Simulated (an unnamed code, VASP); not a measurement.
## CdS in two plane-wave programs

Wanted: the spread between two codes on one cell, functional and k mesh. The cell is taken from a series of runs on this material, whose earlier steps may have relaxed, scaled, displaced or heated it; both programs get it as it stands.

Method: plane waves, with VASP 6.6.1 beside it; LDA, in the unnamed code.

**1. Set-up**

Symmetry: Fm-3m, No. 225, cubic system. The conventional cell has a = 5.339 Å, b = 5.339 Å, c = 5.339 Å, α = 90.00°, β = 90.00°, γ = 90.00°. Cd has 6 S at 2.67 Å nearest. Nearest to S lie 6 Cd at 2.67 Å. Farther neighbours and most contacts between anions are not listed.

**2. The unnamed code: relaxation of cell and atoms, LDA**

The unnamed code runs on its default PAW (the set named soft_2) files.

The relaxed volume is the usual yardstick between codes: in a stiff, nearly cubic crystal its relative difference is about their pressure difference at one cell divided by the bulk modulus.

File input.yaml:

```yaml
crystal:
  lattice:
    - [-2.6697420225, 0.0, 2.6697420225]
    - [0.0, 2.6697420225, 2.6697420225]
    - [-2.6697420225, 2.6697420225, 0.0]
  atoms:
    - { symbol: Cd, position: [0.0, 0.0, 0.0] }
    - { symbol: S, position: [0.5, 0.5, 0.5] }
kpoints:
  mp_grid: { grid: [12, 12, 12] }
hamiltonian:
  xc: lda
scf:
  occupations: { method: gaussian, width: 0.1 }
output:
  forces: true
  stress: true
  eigenvalues: true
  write_density: true
  write_potential: true
  elf: true
  volumetric_format: npy
relax:
  adjacent_minimum: "off"
  f_tol: 0.005
  max_steps: 80
  cell: { stress_tol: 0.05 }
```

On the command line:

```sh
$ dft run input.yaml --threads 2 --pin off --max-ram 5120MiB --backend cpu --events-out ev --progress --plain --runs-dir out
```

Numbers of over 12 decimals in the logs are rounded to 6 here.

What it wrote:

```text
Engine: dft, x86_64-unknown-linux-gnu
Pseudopotentials: kind: paw
Pseudopotential: Cd, paw, valence charge 20, recommended cutoff 420 eV (normal), Cd.paw
Pseudopotential: S, paw, valence charge 6, recommended cutoff 420 eV (normal), S.paw
Functional definition: SPW92
  exchange = slater_x
  correlation = pw_c
Crystal: 2 atoms, lattice volume = 38.057 Å³
Basis set: ecut = 420 eV, 725 PW (Γ)
Bands: 17, of which v1, the nominal top of the filled ones, is band 13 counted from 1 (12 counted from 0)
Symmetry: 48 space group operations
Space group: Fm-3m (ITA 225), of the structure as read, at distance tolerance 3.4e-5 Å
k-points: 72 of 1728
Non-local potential: Cd, projectors of the file, l = 0: 3, l = 1: 2, l = 2: 2, l = 3: 1
Non-local potential: S, projectors of the file, l = 0: 2, l = 1: 2, l = 2: 2
PAW form: soft (Blöchl's): semilocal exchange-correlation on the pseudo side does not see the compensation charge
PAW frozen core: Cd, regenerated for the run's functional, and the local potential with it (the file was generated under x = pbe(κ = 0.804, μ = 0.219515), c = pbe(β = 0.066725))
PAW frozen core: S, regenerated for the run's functional, and the local potential with it (the file was generated under x = pbe(κ = 0.804, μ = 0.219515), c = pbe(β = 0.066725))
PAW one-centre angular grid: Cd, 590 points (default); XC on 64 Gauss nodes
PAW one-centre angular grid: S, 110 points (default); XC on 64 Gauss nodes
Initial density: superposition of atomic densities (neutral atoms: chi_scale 0, normalization atom), corrected by the library's trained network
Initial wavefunctions: pseudopotential atomic-orbital guess
Functional: x = slater, c = lda
SCF iter   1: F=—  HF=-8988.509421 eV  |F-HF|=—  |Δ(HF+E_count)|=         —  Δρ=8.98e-3  dr2=2.27e-2  ethr=1.77e-3  ⟨swp⟩=4.6  Hψ=5746  notcnv=0
preconditioner: auto → none  [insulator: Δε(μ)=0.257 eV  Ē_g=12.647 eV  σ=0.100 eV  W_gap=0.91  n_scr=14 (ndim 8)  ℏωp=25.5 eV  f_vac=0.002  D(μ)=0.11/eV (n_scr^D=0)  ε∞_Penn≈5.1]
SCF iter   2: F=—  HF=-8988.502398 eV  |F-HF|=—  |Δ(HF+E_count)|=   7.02e-3  Δρ=2.71e-3  dr2=1.29e-3  ethr=8.73e-5  ⟨swp⟩=2.4  Hψ=2686  notcnv=0
SCF iter   3: F=—  HF=-8988.502035 eV  |F-HF|=—  |Δ(HF+E_count)|=   3.63e-4  Δρ=1.25e-3  dr2=2.70e-4  ethr=4.95e-6  ⟨swp⟩=2.5  Hψ=2083  notcnv=0
SCF iter   4: F=—  HF=-8988.501962 eV  |F-HF|=—  |Δ(HF+E_count)|=   7.31e-5  Δρ=3.33e-4  dr2=4.38e-5  ethr=1.04e-6  ⟨swp⟩=2.0  Hψ=1816  notcnv=0
SCF iter   5: F=—  HF=-8988.501942 eV  |F-HF|=—  |Δ(HF+E_count)|=   1.96e-5  Δρ=1.76e-5  dr2=3.71e-8  ethr=1.68e-7  ⟨swp⟩=2.5  Hψ=1782  notcnv=0
SCF iter   6: F=-8988.501942 eV  HF=-8988.501942 eV  |F-HF|=1.20e-9  |Δ(HF+E_count)|=   2.37e-8  Δρ=2.78e-6  dr2=1.95e-9  ethr=1.43e-10  ⟨swp⟩=4.8  Hψ=6462  notcnv=0
SCF 1 converged in 6 iterations: F = -8988.501942 eV  dr2 = 1.95e-9
  greatest PAW one-centre occupation: 1.000 electrons in one spin orbital (limit 2), on the Cd atom at site 0 (counted from 0), in its partial waves of l = 0
relax step   1: F+E_penalty+E_count = -8988.50194242 eV  Δ(F+E_penalty+E_count) = +0.000e0 eV  max|allowed force component| = 3.303e-30 eV/Å  Δτ_max = 0.0000 Å  P = -0.000 GPa  Ω = 38.057 Å³  (6 SCF iters, dr2 threshold 1.00e-7 eV, accepted)
Initial density: handed on by an earlier stage of this run
Initial wavefunctions: pseudopotential atomic-orbital guess (no wavefunctions were taken with the density)
iter 1 solved again at ethr=3.37e-8 eV; its pass at ethr=3.10e-3 eV (dr2=8.76e-6 eV) is discarded
SCF iter   1: F=—  HF=-8988.501943 eV  |F-HF|=—  |Δ(HF+E_count)|=         —  Δρ=2.81e-6  dr2=1.89e-9  ethr=3.37e-8  ⟨swp⟩=3.0  Hψ=9145  notcnv=0
preconditioner: auto → none  [insulator: Δε(μ)=0.323 eV  Ē_g=12.709 eV  σ=0.100 eV  W_gap=0.93  n_scr=14 (ndim 8)  ℏωp=25.5 eV  f_vac=0.000  D(μ)=0.11/eV (n_scr^D=0)  ε∞_Penn≈5.0]
SCF iter   2: F=—  HF=-8988.501942 eV  |F-HF|=—  |Δ(HF+E_count)|=   5.65e-7  Δρ=1.13e-6  dr2=1.31e-10  ethr=7.27e-12  ⟨swp⟩=2.2  Hψ=2175  notcnv=0
SCF iter   3: F=—  HF=-8988.501942 eV  |F-HF|=—  |Δ(HF+E_count)|=  1.09e-11  Δρ=4.47e-7  dr2=2.07e-11  ethr=1.00e-12  ⟨swp⟩=6.2  Hψ=5904  notcnv=0
SCF iter   4: F=-8988.501942 eV  HF=-8988.501942 eV  |F-HF|=3.64e-12  |Δ(HF+E_count)|=  1.82e-12  Δρ=1.39e-7  dr2=5.44e-12  ethr=1.00e-12  ⟨swp⟩=5.0  Hψ=4839  notcnv=0
SCF 2 converged in 4 iterations: F = -8988.501942 eV  dr2 = 5.44e-12
relax step   2: F+E_penalty+E_count = -8988.50194242 eV  Δ(F+E_penalty+E_count) = -6.276e-10 eV  max|allowed force component| = 3.616e-31 eV/Å  Δτ_max = 0.0000 Å  P = -0.000 GPa  Ω = 38.057 Å³  stress off target by 4.27e-4 GPa  SCF on the basis re-selected at this cell (its energy is not comparable with the rows above)  (4 SCF iters)
basis re-selected at this cell: Δ(F+E_penalty+E_count) = -6.276e-10 eV, ΔP = -0.000 GPa vs the last step (what re-selecting the basis moved, of the pressure what is left beyond the Pulay correction that the steps carried, after the strain that the cell walked since its last selection, with what the two solves' SCF thresholds leave and, on support functions, any second-order correction that the steps lacked; it is no  [...]
SCF converged after 4 iterations
Free energy (F): -8988.501942 eV
Harris-Foulkes:  -8988.501942 eV  (|F-HF|=3.64e-12)
Internal energy: -8988.501402 eV  (E = F + TS)
E sigma→0 (E₀):  -8988.501672 eV
Entropy (-TS):   -0.000540 eV (-0.270 meV/atom)
Fermi energy:    10.817284 eV
--- Per-component energies (eV) ---
  E_band       = -418.360345
  E_kinetic    = 613.494380
  E_local      = -3428.359893  (includes V_loc(G=0)·N_el)
  E_nonlocal   = 71.349531
  E_hartree    = 1591.550701
  E_xc         = -272.323259
  E_vxc        = -309.836014  (∫ρ·V_xc dr)
  E_paw        = -4516.999785  (= ΣΔE_a)
  E_vpaw       = -548.109921  (= ΣTr[D̂ρ^β])
  E_aug_tail   = 0.000012  (compensation charges beyond the density's cutoff)
  E_ewald      = -3048.132855
  E_core_change = 0.919766  (= ΣΔE_core)
  E_smearing   = -0.000540  (= −TS)
  E_closure    = 0.000000  (closes the sum)
  Σ components = -8988.501942   (vs F -8988.501942, Δ=0.00e0)
--- Forces (eV/Å), atoms counted from 1 ---
  atom   1  Cd    -0.00000000    -0.00000000     0.00000000
  atom   2  S     -0.00000000    -0.00000000     0.00000000
  max |Σ_I F_I| component: 3.48e-30 eV/Å
--- Stress (GPa, compression-positive) ---
       -0.000427       0.000000       0.000000
        0.000000      -0.000427       0.000000
        0.000000       0.000000      -0.000427
  P = ⅓ Tr σ = -0.0004 GPa (-0.004 kbar)
--- Band table (eV; the first three rows and the last of 72) ---
  k-point 0: bands = [... 9 lower, 2.8701, 9.7535, 9.7535, 9.7535, 11.7059, 19.8116, 19.8116, 19.8116]
  k-point 1: bands = [... 9 lower, 2.8864, 9.0983, 9.8105, 9.8105, 12.3529, 19.0682, 19.7378, 19.7378]
  k-point 2: bands = [... 9 lower, 2.9330, 8.0049, 9.9694, 9.9694, 13.3723, 18.0595, 19.0633, 19.0633]
  k-point 71: bands = [... 9 lower, 3.8336, 7.0473, 7.0473, 7.4427, 14.1926, 17.3424, 18.2458, 18.2458]
--- Relaxed structure (1 steps of the walk, 1 accepted, 1 SCFs on fresh bases) ---
  F+E_penalty+E_count = -8988.50194242 eV   max|allowed force component| = 3.616e-31 eV/Å   (the final SCF, on the basis selected at the relaxed cell)
  cell:  # Å, volume = 38.0573 Å³
    - [-2.6697420225, 0.0, 2.6697420225]
    - [0.0, 2.6697420225, 2.6697420225]
    - [-2.6697420225, 2.6697420225, 0.0]
  atoms:
    - { symbol: Cd, position: [0.0, 0.0, 0.0] }
    - { symbol: S, position: [0.5, 0.5, 0.5] }
```

The job ended after 2.4 s (2 threads of Intel Xeon Platinum 8375C at 2.90GHz (Ice Lake), shared host; peak memory 0.41 GiB).

In the SCF lines HF is the Harris–Foulkes energy and dr2 the Hartree energy of the density residual, in eV; the loop may stop once dr2 is under the threshold and the program's other checks hold. Hψ counts applications of the Hamiltonian.

**3. VASP: relaxation of cell and atoms, LDA**

The same cell, functional (in two slightly different forms), mesh and smearing now go to VASP, with its own data sets.

Lines of VASP's logs that name or quote its potential files are left out.

File INCAR:

```
SYSTEM = CdS
PREC     = Accurate       ! precision mode
ENCUT    = 600            ! plane-wave cutoff, eV
EDIFF    = 1E-6           ! SCF threshold, eV
ISMEAR   = 0              ! smearing method
SIGMA    = 0.1            ! smearing width, eV
LREAL    = .False.        ! projectors in reciprocal space
LASPH    = .True.         ! aspherical terms in the spheres
NELM     = 80             ! most SCF steps
ALGO     = Fast           ! electronic algorithm
ISIF     = 3              ! what is computed and relaxed
LWAVE    = .False.        ! write WAVECAR
LCHARG   = .False.        ! write CHGCAR
IBRION   = 2              ! ionic algorithm
NSW      = 100            ! ionic steps
EDIFFG   = -0.005         ! ionic threshold
```

File POSCAR:

```
CdS
1.0
   -2.6697420225      0.0000000000      2.6697420225
    0.0000000000      2.6697420225      2.6697420225
   -2.6697420225      2.6697420225      0.0000000000
Cd S
1 1
Direct
    0.0000000000      0.0000000000      0.0000000000
    0.5000000000      0.5000000000      0.5000000000
```

File KPOINTS:

```
regular mesh
0
Gamma
  12 12 12
  0 0 0
```

PAW data sets: Cd and S (LDA family, release 64).

On the command line:

```sh
$ mpirun -np 1 vasp_std > vasp.out
```

What it wrote:

```text
[banner, memory and clock lines left out]
POSCAR found type information on POSCAR CdS
 POSCAR found :  2 types and       2 ions
 LDA part: xc-table for (Slater(with rela. corr.)+CA(PZ))
 , standard interpolation
 POSCAR, INCAR and KPOINTS ok, starting setup
 FFT: planning ... GRIDC
 FFT: planning ... GRID_SOFT
 FFT: planning ... GRID
 WAVECAR not read
 entering main loop
N       E                     dE             d eps       ncg     rms          rms(c)
DAV:   1     0.122277023400E+03    0.12228E+03   -0.10450E+04  1920   0.148E+03
DAV:   2    -0.263388052132E+01   -0.12491E+03   -0.11834E+03  2077   0.324E+02
DAV:   3    -0.777110690557E+01   -0.51372E+01   -0.51160E+01  2297   0.677E+01
DAV:   4    -0.780395424170E+01   -0.32847E-01   -0.32840E-01  2042   0.539E+00
DAV:   5    -0.780426411586E+01   -0.30987E-03   -0.30987E-03  2212   0.538E-01    0.884E+00
RMM:   6    -0.730195473159E+01    0.50231E+00   -0.84687E-01  1872   0.693E+00    0.737E+00
RMM:   7    -0.727145096514E+01    0.30504E-01   -0.17706E-01  1872   0.296E+00    0.310E+00
RMM:   8    -0.726607730118E+01    0.53737E-02   -0.14076E-02  1872   0.111E+00    0.942E-01
RMM:   9    -0.726585791843E+01    0.21938E-03   -0.25591E-03  1872   0.481E-01    0.166E-01
RMM:  10    -0.726585854213E+01   -0.62370E-06   -0.47216E-04  1872   0.221E-01    0.933E-02
RMM:  11    -0.726587134866E+01   -0.12807E-04   -0.12250E-04  1872   0.121E-01    0.469E-02
RMM:  12    -0.726586683456E+01    0.45141E-05   -0.29295E-05  1855   0.512E-02    0.127E-02
RMM:  13    -0.726586732325E+01   -0.48869E-06   -0.57496E-06  1681   0.233E-02
   1 F= -.72658673E+01 E0= -.72655978E+01  d E =-.726587E+01
[...]
2 F= -.72662553E+01 E0= -.72659854E+01  d E =-.387998E-03
[...]
3 F= -.72665008E+01 E0= -.72662310E+01  d E =-.633466E-03
       N       E                     dE             d eps       ncg     rms          rms(c)
DAV:   1    -0.726654887801E+01   -0.47746E-04   -0.10602E-03  2242   0.471E-01    0.543E-02
RMM:   2    -0.726650208761E+01    0.46790E-04   -0.11462E-04  1872   0.140E-01    0.220E-02
RMM:   3    -0.726649743982E+01    0.46478E-05   -0.15026E-05  1858   0.340E-02    0.162E-02
RMM:   4    -0.726649702832E+01    0.41149E-06   -0.13936E-06   966   0.115E-02
   4 F= -.72664970E+01 E0= -.72662273E+01  d E =-.629705E-03
[... lines that VASP prints between these steps are left out, but for these:]
 ZBRENT: interpolating
 reached required accuracy - stopping structural energy minimisation
```

From OUTCAR (step 3):

```text
 ion  position               nearest neighbor table
   1  0.000  0.000  0.000-   2 2.67   2 2.67   2 2.67   2 2.67   2 2.67   2 2.67
   2  0.500  0.500  0.500-   1 2.67   1 2.67   1 2.67   1 2.67   1 2.67   1 2.67

----------------------------------------------------------------------------------------

  volume of cell :      38.0573

  direct lattice vectors                    reciprocal lattice vectors
    -2.669742022  0.000000000  2.669742022    -0.187284013 -0.187284013  0.187284013
     0.000000000  2.669742022  2.669742022     0.187284013  0.187284013  0.187284013
    -2.669742022  2.669742022  0.000000000    -0.187284013  0.187284013 -0.187284013

 Following reciprocal coordinates:
            Coordinates               Weight
  0.000000  0.000000  0.000000      1.000000
  0.083333  0.000000  0.000000      8.000000
  0.166667  0.000000  0.000000      8.000000
  0.250000  0.000000  0.000000      8.000000
  0.333333  0.000000  0.000000      8.000000
  0.416667  0.000000  0.000000      8.000000
  0.500000  0.000000  0.000000      4.000000
  0.083333  0.083333  0.000000      6.000000
  0.166667  0.083333  0.000000     24.000000
  0.250000  0.083333  0.000000     24.000000
  0.333333  0.083333  0.000000     24.000000
  0.416667  0.083333  0.000000     24.000000
  0.500000  0.083333  0.000000     24.000000
 -0.416667  0.083333  0.000000     24.000000
 -0.333333  0.083333  0.000000     24.000000
 -0.250000  0.083333  0.000000     24.000000
 -0.166667  0.083333  0.000000     24.000000
 -0.083333  0.083333  0.000000     12.000000
  0.166667  0.166667  0.000000      6.000000
  0.250000  0.166667  0.000000     24.000000
  0.333333  0.166667  0.000000     24.000000
  0.416667  0.166667  0.000000     24.000000
  0.500000  0.166667  0.000000     24.000000
 -0.416667  0.166667  0.000000     24.000000
 [... further k-points ...]
   k-points           NKPTS =     72   k-points in BZ     NKDIM =     72   number of bands    NBANDS=     13
[...]
2      -4.6033      2.00000
      3      -4.4908      2.00000
      4      -4.4488      2.00000
      5      -4.2863      2.00000
      6      -4.2462      2.00000
      7       0.1179      2.00000
      8       2.5156      2.00000
      9       2.8636      2.00000
     10       6.9836      0.00000
     11       9.9018      0.00000
     12      10.7664      0.00000
     13      11.5194      0.00000

 k-point    11 :       0.3333    0.0833    0.0000
  band No.  band energies     occupation
      1      -9.0076      2.00000
      2      -4.6805      2.00000
      3      -4.5862      2.00000
      4      -4.5160      2.00000
      5      -4.2240      2.00000
      6      -4.1805      2.00000
      7      -0.7831      2.00000
      8       2.7080      2.00000
      9       3.0523      2.00000
     10       7.3311      0.00000
     11       9.0463      0.00000
     12      10.6823      0.00000
     13      10.6894      0.00000

 k-point    12 :       0.4167    0.0833    0.0000
  band No.  band energies     occupation
      1      -8.6950      2.00000
      2      -4.7238      2.00000
      3      -4.6723      2.00000
      4      -4.6141      2.00000
      5      -4.1645      2.00000
      6      -4.1334      2.00000
      7      -1.4351      2.00000
      8       2.9643      2.00000
      9       3.1081      2.00000
     10       7.2564      0.00000
     11       8.5694      0.00000
     12       9.9528      0.00000
     13      10.9901      0.00000

 k-point    13 :       0.5000    0.0833    0.0000
  band No.  band energies     occupation
      1      -8.5107      2.00000
      2      -4.7283      2.00000
      3      -4.7247      2.00000
      4      -4.6981      2.00000
      5      -4.1242      2.00000
      6      -4.1179      2.00000
      7      -1.7465      2.00000
      8       3.0140      2.00000
      9       3.2245      2.00000
     10       7.1321      0.00000
     11       8.4687      0.00000
     12       9.4674      0.00000
     13      11.2078      0.00000

 [... further k-points ...]

------------------------ aborting loop because EDIFF is reached ----------------------------------------

  FORCE on cell =-STRESS in cart. coord.  units (eV):
  Direction    XX          YY          ZZ          XY          YZ          ZX
  --------------------------------------------------------------------------------------
  augment    15.18071    15.18071    15.18071     0.00001    -0.00001     0.00001
  -------------------------------------------------------------------------------------
  Total        0.0075136      0.0075136      0.0075136     -0.0000000      0.0000000     -0.0000000
  in kB        0.3141241      0.3141241      0.3141241     -0.0000000      0.0000000     -0.0000000
  external PRESSURE =       0.3141241 kB  Pullay stress =       0.0000000 kB

 VOLUME and BASIS-vectors are now :
 -----------------------------------------------------------------------------
  energy-cutoff  :      600.00
  volume of cell :       38.32
      direct lattice vectors                 reciprocal lattice vectors
    -2.675938022  0.000000000  2.675938022    -0.186850366 -0.186850366  0.186850366
    -0.000000000  2.675938022  2.675938022     0.186850366  0.186850366  0.186850366
    -2.675938022  2.675938022  0.000000000    -0.186850366  0.186850366 -0.186850366

 POSITION                                       TOTAL-FORCE (eV/Angst)
 -----------------------------------------------------------------------------------
     -0.00000      0.00000      0.00000        -0.000000     -0.000000     -0.000000
     -2.67594      2.67594      2.67594         0.000000      0.000000      0.000000
 -----------------------------------------------------------------------------------
    total drift:                               -0.000000     -0.000000      0.000000

  FREE ENERGIE OF THE ION-ELECTRON SYSTEM (eV)
  ---------------------------------------------------
  free  energy   TOTEN  =        -7.2664970283 eV

  energy  without entropy=       -7.2659575197  energy(sigma->0) =       -7.26622727

 reached required accuracy - stopping structural energy minimisation

[... 11 further parts left out ...]
```

CONTCAR:

```
CdS
   1.00000000000000
    -2.6759380215014903    0.0000000000000000    2.6759380215014903
    -0.0000000000000000    2.6759380215014903    2.6759380215014903
    -2.6759380215014903    2.6759380215014903    0.0000000000000000
  Cd              S
     1     1
Direct
     0.0000000000000000    0.0000000000000000    0.0000000000000000
     0.5000000000000000    0.5000000000000000    0.5000000000000000
```

**4. Side by side**

Known differences besides the potentials themselves: the two LDA forms differ slightly; the data sets hold 26 valence electrons in the unnamed code (on its default PAW (the set named soft_2) files) and 18 in VASP; the cutoff is 420 eV in the unnamed code and 600 eV in VASP; VASP's log shows a relativistic correction to its local exchange, the unnamed code's none; the unnamed code adds a Pulay correction to the stress that steers its cell, VASP none. Total energies have different zeros and are not compared.

Compared:

| quantity | unnamed code | VASP | difference |
| --- | --- | --- | --- |
| volume (Å³) | 38.06 | 38.32 | -0.69 % |
| edge a after relaxation, in the typed setting (Å) | 3.776 | 3.784 | -0.23 % |

**5. What came out**

| Property | Result |
| --- | --- |
| difference in volume (relaxation of cell and atoms, LDA) | -0.69 % |

The difference in volume is -0.69 % (relaxation of cell and atoms, LDA), within the 1.2 % picked in this series as the mark of a large difference, as far as the stopping tolerances let one tell. The data sets hold unlike numbers of valence electrons (26 in the unnamed code and 18 in VASP), so part of the differences may come from the potentials. How closely two codes agree says nothing of how well the functional describes the real material.

[Lines on the potential files, build, host, timing and source positions are cut from VASP's logs without a mark.]

[Logs are printed without paths, hosts, clocks, repeated set-up lines and the standing remarks that a program may print on its own settings, such as how far it seeks lower states.]

[Hosts, paths, dates, database ids (printed as entryN), source tags and the programs' standing remarks are cut or masked in the printed files.]

[VASP runs that did not converge can be left out without a line of their own.]
